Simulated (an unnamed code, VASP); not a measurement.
## Cross-check of BaAs2Pd2 between VASP and the unnamed code

One calculation is typed for both programs; each brings its own data sets. How far apart do they land? The cell is taken from a series of runs on this material, whose earlier steps may have relaxed, scaled, displaced or heated it; both programs get it as it stands.

Method: plane waves, with VASP 6.6.1 beside it; PBEsol, in the unnamed code.

## 1. Set-up

It takes space group P4/mmm (No. 123, tetragonal). Conventional cell: a = 4.332 Å, b = 4.332 Å, c = 5.593 Å, α = 90.00°, β = 90.00°, γ = 90.00°. Nearest to Ba lie 8 As at 3.39 Å and 8 Pd at 3.54 Å. Nearest to As lie 4 Pd at 2.55 Å and 2 As at 2.71 to 2.89 Å and 4 Ba at 3.39 Å. Nearest to Pd lie 4 As at 2.55 Å and 4 Pd at 3.06 Å and 4 Ba at 3.54 Å. Farther neighbours are not listed.

As a file:

```xyz
5
Lattice="4.3317 0.0000 0.0000 0.0000 4.3317 0.0000 0.0000 0.0000 5.5931" Properties=species:S:1:pos:R:3 pbc="T T T"
Ba    0.0000    0.0000    0.0000
As    2.1658    2.1658    4.1494
As    2.1658    2.1658    1.4437
Pd    2.1658    0.0000    2.7966
Pd    0.0000    2.1658    2.7966
```

## 2. VASP: zone-centre phonons, PBEsol

Second derivatives magnify differences that forces hide, and they need a tight electronic threshold.

Lines of VASP's logs that name or quote its potential files are left out.

Contents of INCAR:

```
SYSTEM = BaAs2Pd2
PREC = Accurate
ENCUT = 500
EDIFF = 1E-08
NELM = 120
ISMEAR = 1
SIGMA = 0.15
LREAL = .FALSE.
ALGO = Normal
GGA = PS
NBANDS = 26
LASPH = .TRUE.
LORBIT = 11
LWAVE = .FALSE.
LCHARG = .FALSE.
ISIF = 2
IBRION = 8
GGA_COMPAT = .FALSE.
KPAR = 2
```

Contents of POSCAR:

```
BaAs2Pd2
1.0
    4.3316781035      0.0000000000      0.0000000000
    0.0000000000      4.3316781035      0.0000000000
    0.0000000000      0.0000000000      5.5931360025
Ba As Pd
1 2 2
Direct
    0.0000000000      0.0000000000      0.0000000000
    0.5000000000      0.5000000000      0.7418801764
    0.5000000000      0.5000000000      0.2581198236
    0.5000000000      0.0000000000      0.5000000000
    0.0000000000      0.5000000000      0.5000000000
```

Contents of KPOINTS:

```
Automatic mesh
0
Gamma
8 8 6
0 0 0
```

PAW data sets: Ba_sv, As and Pd (PBE family, release 64).

On the command line:

```bash
$ mpirun -np 2 vasp_std
```

Numbers of over 12 decimals in the logs are rounded to 6 here.

Output:

```text
[banner, memory and clock lines left out]
running    2 mpi-ranks, on    1 nodes
 distrk:  each k-point on    1 cores,    2 groups
 distr:  one band on    1 cores,    1 groups

 POSCAR found type information on POSCAR BaAsPd
 POSCAR found :  3 types and       5 ions
|                                                                             |
|               ----> ADVICE to this user running VASP <----                  |
|                                                                             |
|     You enforced a specific xc type in the INCAR file but a different       |
|     [... a line on the potential file left out ...]
|     I HOPE YOU KNOW WHAT YOU ARE DOING!                                     |
|                                                                             |

 LDA part: xc-table for (Slater+PW92), standard interpolation
 POSCAR, INCAR and KPOINTS ok, starting setup
 FFT: planning ... GRIDC
 FFT: planning ... GRID_SOFT
 FFT: planning ... GRID
 WAVECAR not read
 entering main loop
       N       E                     dE             d eps       ncg     rms          rms(c)
DAV:   1     0.228588918414E+03    0.22859E+03   -0.18339E+04  3120   0.137E+03
DAV:   2    -0.148983452897E+02   -0.24349E+03   -0.23614E+03  3582   0.273E+02
DAV:   3    -0.286273724216E+02   -0.13729E+02   -0.13564E+02  4096   0.609E+01
DAV:   4    -0.289115554214E+02   -0.28418E+00   -0.28329E+00  4272   0.833E+00
DAV:   5    -0.289164600710E+02   -0.49046E-02   -0.49021E-02  4266   0.956E-01    0.120E+01
DAV:   6    -0.284903538914E+02    0.42611E+00   -0.81611E+00  3762   0.197E+01    0.656E+00
DAV:   7    -0.281333677378E+02    0.35699E+00   -0.15621E+00  3752   0.103E+01    0.392E+00
DAV:   8    -0.281173580411E+02    0.16010E-01   -0.26640E-01  3850   0.269E+00    0.980E-01
DAV:   9    -0.280993788552E+02    0.17979E-01   -0.77535E-02  3640   0.207E+00    0.208E-01
DAV:  10    -0.280994857956E+02   -0.10694E-03   -0.76820E-03  3638   0.383E-01    0.999E-02
DAV:  11    -0.280994985507E+02   -0.12755E-04   -0.31499E-04  4050   0.115E-01    0.420E-02
DAV:  12    -0.280994841123E+02    0.14438E-04   -0.70181E-05  3784   0.624E-02    0.131E-02
DAV:  13    -0.280994855573E+02   -0.14450E-05   -0.72895E-06  3602   0.146E-02    0.707E-03
DAV:  14    -0.280994846101E+02    0.94716E-06   -0.15467E-06  3846   0.659E-03    0.339E-03
DAV:  15    -0.280994846864E+02   -0.76218E-07   -0.33308E-07  3704   0.289E-03    0.675E-04
DAV:  16    -0.280994847114E+02   -0.25040E-07   -0.10971E-07  3904   0.172E-03    0.284E-04
DAV:  17    -0.280994846850E+02    0.26382E-07   -0.10169E-08  2064   0.588E-04    0.645E-05
DAV:  18    -0.280994846894E+02   -0.44197E-08   -0.14066E-09  1852   0.204E-04
   1 F= -.28099485E+02 E0= -.28101996E+02  d E =0.753536E-02
 Linear response reoptimize wavefunctions to high precision
DAV:   1    -0.280994846849E+02    0.45129E-08   -0.61275E-10  1854   0.152E-04
DAV:   2    -0.280994846849E+02   -0.36380E-11   -0.14011E-10  1838   0.584E-05
 Linear response DOF=           7
 Linear response progress:
  Degree of freedom:   1/  7
       N       E                     dE             d eps       ncg     rms          rms(c)
RMM:   1    -0.196610028681E+00   -0.19661E+00    0.23447E-01 10153   0.199E+00
RMM:   2    -0.204011933236E+00   -0.74019E-02   -0.26876E-02  9010   0.405E-01    0.861E-02
RMM:   3    -0.204565677924E+00   -0.55374E-03   -0.12050E-03  9742   0.118E-01    0.540E-02
RMM:   4    -0.204781625908E+00   -0.21595E-03   -0.17753E-04  9121   0.571E-02    0.130E-02
RMM:   5    -0.204868515304E+00   -0.86889E-04   -0.16912E-05 10175   0.154E-02    0.481E-03
RMM:   6    -0.204910063692E+00   -0.41548E-04   -0.17923E-06 10266   0.485E-03    0.153E-03
RMM:   7    -0.204917957535E+00   -0.78938E-05   -0.34498E-07 10011   0.186E-03    0.833E-04
RMM:   8    -0.204923596252E+00   -0.56387E-05   -0.82814E-08 10129   0.102E-03    0.123E-04
RMM:   9    -0.204923984329E+00   -0.38808E-06    0.24165E-08 10953   0.325E-04    0.589E-05
RMM:  10    -0.204923577754E+00    0.40658E-06    0.20161E-08 11041   0.146E-04    0.159E-05
RMM:  11    -0.204923459075E+00    0.11868E-06    0.82696E-08 11366   0.872E-05    0.738E-06
RMM:  12    -0.204923502745E+00   -0.43670E-07    0.29890E-08 11602   0.660E-05    0.233E-06
RMM:  13    -0.204923514338E+00   -0.11593E-07    0.49537E-08 11373   0.591E-05    0.624E-07
RMM:  14    -0.204923514196E+00    0.14159E-09    0.32106E-08 10409   0.567E-05    0.308E-07
 first order change of Fermi-energy  -0.16354E-03
 force on displaced ion       1 direction 1 :  -4.109   0.000   0.000
 Linear response progress:
  Degree of freedom:   2/  7
       N       E                     dE             d eps       ncg     rms          rms(c)
RMM:   1    -0.213151810229E+00   -0.21315E+00    0.25481E-01  6105   0.205E+00
RMM:   2    -0.220836656640E+00   -0.76848E-02   -0.27316E-02  5409   0.412E-01    0.930E-02
RMM:   3    -0.221105470688E+00   -0.26881E-03   -0.15444E-03  5407   0.149E-01    0.535E-02
RMM:   4    -0.221182454959E+00   -0.76984E-04   -0.17554E-04  5606   0.537E-02    0.259E-02
RMM:   5    -0.221293285999E+00   -0.11083E-03   -0.25892E-05  5617   0.236E-02    0.569E-03
RMM:   6    -0.221334395597E+00   -0.41110E-04   -0.31611E-06  6100   0.643E-03    0.221E-03
RMM:   7    -0.221350707735E+00   -0.16312E-04   -0.38612E-07  5957   0.254E-03    0.533E-04
[...]
RMM:   7    -0.455247635153E-01   -0.49111E-06   -0.46302E-07 13973   0.106E-03    0.517E-04
RMM:   8    -0.455250079518E-01   -0.24444E-06    0.31972E-08 13782   0.581E-04    0.109E-04
RMM:   9    -0.455251164615E-01   -0.10851E-06    0.15283E-07 15256   0.237E-04    0.385E-05
RMM:  10    -0.455250747557E-01    0.41706E-07    0.50097E-08 15366   0.101E-04    0.117E-05
RMM:  11    -0.455250630632E-01    0.11692E-07   -0.13644E-08 15822   0.569E-05    0.513E-06
RMM:  12    -0.455250665813E-01   -0.35181E-08   -0.28092E-08 15694   0.437E-05    0.140E-06
 first order change of Fermi-energy   0.25685E-04
 force on displaced ion       2 direction 1 :  -7.043   0.000  -0.007
 Linear response progress:
  Degree of freedom:   4/  7
       N       E                     dE             d eps       ncg     rms          rms(c)
RMM:   1    -0.503905664367E-01   -0.50391E-01    0.41139E-02  7522   0.809E-01
RMM:   2    -0.482469184178E-01    0.21436E-02   -0.18788E-03  5271   0.179E-01    0.139E-01
RMM:   3    -0.483046540579E-01   -0.57736E-04   -0.26401E-04  5862   0.516E-02    0.787E-02
RMM:   4    -0.484106829351E-01   -0.10603E-03   -0.61147E-05  5593   0.335E-02    0.180E-02
RMM:   5    -0.484223450615E-01   -0.11662E-04   -0.92399E-06  5854   0.132E-02    0.549E-03
RMM:   6    -0.484208996437E-01    0.14454E-05   -0.15195E-06  5922   0.563E-03    0.184E-03
RMM:   7    -0.484191155759E-01    0.17841E-05   -0.27871E-08  6438   0.204E-03    0.612E-04
RMM:   8    -0.484195216316E-01   -0.40606E-06    0.39449E-07  6509   0.687E-04    0.212E-04
RMM:   9    -0.484192801561E-01    0.24148E-06    0.51822E-07  6642   0.288E-04    0.602E-05
RMM:  10    -0.484193536291E-01   -0.73473E-07    0.71874E-08  6754   0.126E-04    0.129E-05
RMM:  11    -0.484193411865E-01    0.12443E-07    0.71043E-08  7143   0.562E-05    0.594E-06
RMM:  12    -0.484193493915E-01   -0.82050E-08   -0.10058E-08  7099   0.363E-05    0.203E-06
 first order change of Fermi-energy  -0.16562E+00
 force on displaced ion       2 direction 3 :  -0.000  -0.000  -7.445
 Linear response progress:
  Degree of freedom:   5/  7
       N       E                     dE             d eps       ncg     rms          rms(c)
RMM:   1    -0.267946362873E+00   -0.26795E+00   -0.27362E-01  8597   0.267E+00
RMM:   2    -0.265686180444E+00    0.22602E-02   -0.52276E-03  7919   0.363E-01    0.140E-01
RMM:   3    -0.265853438082E+00   -0.16726E-03   -0.27221E-04  8237   0.798E-02    0.771E-02
RMM:   4    -0.266335282415E+00   -0.48184E-03   -0.41308E-04  8533   0.884E-02    0.153E-02
RMM:   5    -0.266186985212E+00    0.14830E-03   -0.34546E-05  8303   0.270E-02    0.706E-03
RMM:   6    -0.266215417262E+00   -0.28432E-04   -0.31827E-06  8996   0.841E-03    0.153E-03
RMM:   7    -0.266204985118E+00    0.10432E-04   -0.47654E-07  9447   0.280E-03    0.129E-03
RMM:   8    -0.266185660123E+00    0.19325E-04   -0.20339E-08  9245   0.103E-03    0.519E-04
RMM:   9    -0.266177629367E+00    0.80308E-05    0.56930E-08  8916   0.766E-04    0.112E-04
RMM:  10    -0.266177376453E+00    0.25291E-06   -0.17185E-08 10076   0.192E-04    0.750E-05
RMM:  11    -0.266177743023E+00   -0.36657E-06    0.15253E-08 10222   0.105E-04    0.291E-05
RMM:  12    -0.266177982161E+00   -0.23914E-06   -0.67262E-08 10424   0.759E-05    0.397E-06
RMM:  13    -0.266178015826E+00   -0.33665E-07   -0.29315E-08 10759   0.533E-05    0.191E-06
RMM:  14    -0.266178016672E+00   -0.84643E-09   -0.10348E-08 10510   0.474E-05    0.790E-07
 first order change of Fermi-energy  -0.16940E-03
 force on displaced ion       4 direction 1 :  -2.287  -0.000   0.000
 Linear response progress:
  Degree of freedom:   6/  7
       N       E                     dE             d eps       ncg     rms          rms(c)
RMM:   1    -0.266745653398E+00   -0.26675E+00   -0.28289E-01  8525   0.269E+00
RMM:   2    -0.259004368720E+00    0.77413E-02   -0.66098E-03  7863   0.391E-01    0.101E-01
RMM:   3    -0.259341312731E+00   -0.33694E-03   -0.22931E-04  8495   0.664E-02    0.607E-02
RMM:   4    -0.259774624943E+00   -0.43331E-03   -0.71074E-05  8673   0.365E-02    0.101E-02
RMM:   5    -0.259813337213E+00   -0.38712E-04   -0.49099E-06  9082   0.860E-03    0.288E-03
RMM:   6    -0.259813455071E+00   -0.11786E-06   -0.52504E-07  9433   0.257E-03    0.963E-04
RMM:   7    -0.259809531877E+00    0.39232E-05   -0.57849E-08  9369   0.113E-03    0.529E-04
RMM:   8    -0.259804974096E+00    0.45578E-05   -0.23891E-08  9750   0.592E-04    0.114E-04
RMM:   9    -0.259803791695E+00    0.11824E-05   -0.20163E-08 10296   0.185E-04    0.372E-05
RMM:  10    -0.259803556195E+00    0.23550E-06   -0.21830E-08 10641   0.936E-05    0.147E-05
RMM:  11    -0.259803433637E+00    0.12256E-06   -0.11656E-07 11039   0.669E-05    0.435E-06
RMM:  12    -0.259803419574E+00    0.14063E-07   -0.45456E-08 10962   0.580E-05    0.926E-07
RMM:  13    -0.259803420399E+00   -0.82493E-09   -0.33044E-08 10403   0.541E-05    0.390E-07
 first order change of Fermi-energy  -0.18231E-04
 force on displaced ion       4 direction 2 :   0.000 -10.704   0.000
 Linear response progress:
  Degree of freedom:   7/  7
       N       E                     dE             d eps       ncg     rms          rms(c)
RMM:   1    -0.267151380260E+00   -0.26715E+00   -0.26012E-01  8779   0.263E+00
RMM:   2    -0.263428480436E+00    0.37229E-02   -0.53546E-03  7899   0.370E-01    0.902E-02
RMM:   3    -0.263649586479E+00   -0.22111E-03   -0.14883E-04  8467   0.565E-02    0.535E-02
RMM:   4    -0.263958433206E+00   -0.30885E-03   -0.89336E-05  8599   0.437E-02    0.957E-03
RMM:   5    -0.263984873148E+00   -0.26440E-04   -0.50817E-06  9349   0.914E-03    0.449E-03
RMM:   6    -0.263943046290E+00    0.41827E-04   -0.10503E-06  8963   0.494E-03    0.167E-03
RMM:   7    -0.263937857050E+00    0.51892E-05   -0.23986E-07  9503   0.201E-03    0.496E-04
RMM:   8    -0.263939486373E+00   -0.16293E-05   -0.10546E-07  9375   0.104E-03    0.308E-04
RMM:   9    -0.263935863826E+00    0.36225E-05   -0.89286E-08  9951   0.332E-04    0.850E-05
RMM:  10    -0.263934707844E+00    0.11560E-05   -0.45310E-10 10177   0.183E-04    0.431E-05
RMM:  11    -0.263935118082E+00   -0.41024E-06   -0.15473E-07 10427   0.994E-05    0.478E-06
RMM:  12    -0.263935112622E+00    0.54600E-08   -0.15167E-07 11260   0.604E-05    0.188E-06
RMM:  13    -0.263935108725E+00    0.38962E-08   -0.21551E-08 11081   0.519E-05    0.596E-07
 first order change of Fermi-energy  -0.58014E-04
 force on displaced ion       4 direction 3 :   0.000   0.000  -4.147
 Linear response finished
```

(Part 1 of 3 ends here.)

[Lines on the potential files, build, host, timing and source positions are cut from VASP's logs without a mark.]

[Logs are printed without paths, hosts, clocks, repeated set-up lines and the standing remarks that a program may print on its own settings, such as how far it seeks lower states.]

[Hosts, paths, dates, database ids (printed as entryN), source tags and the programs' standing remarks are cut or masked in the printed files.]

[VASP runs that did not converge can be left out without a line of their own.]
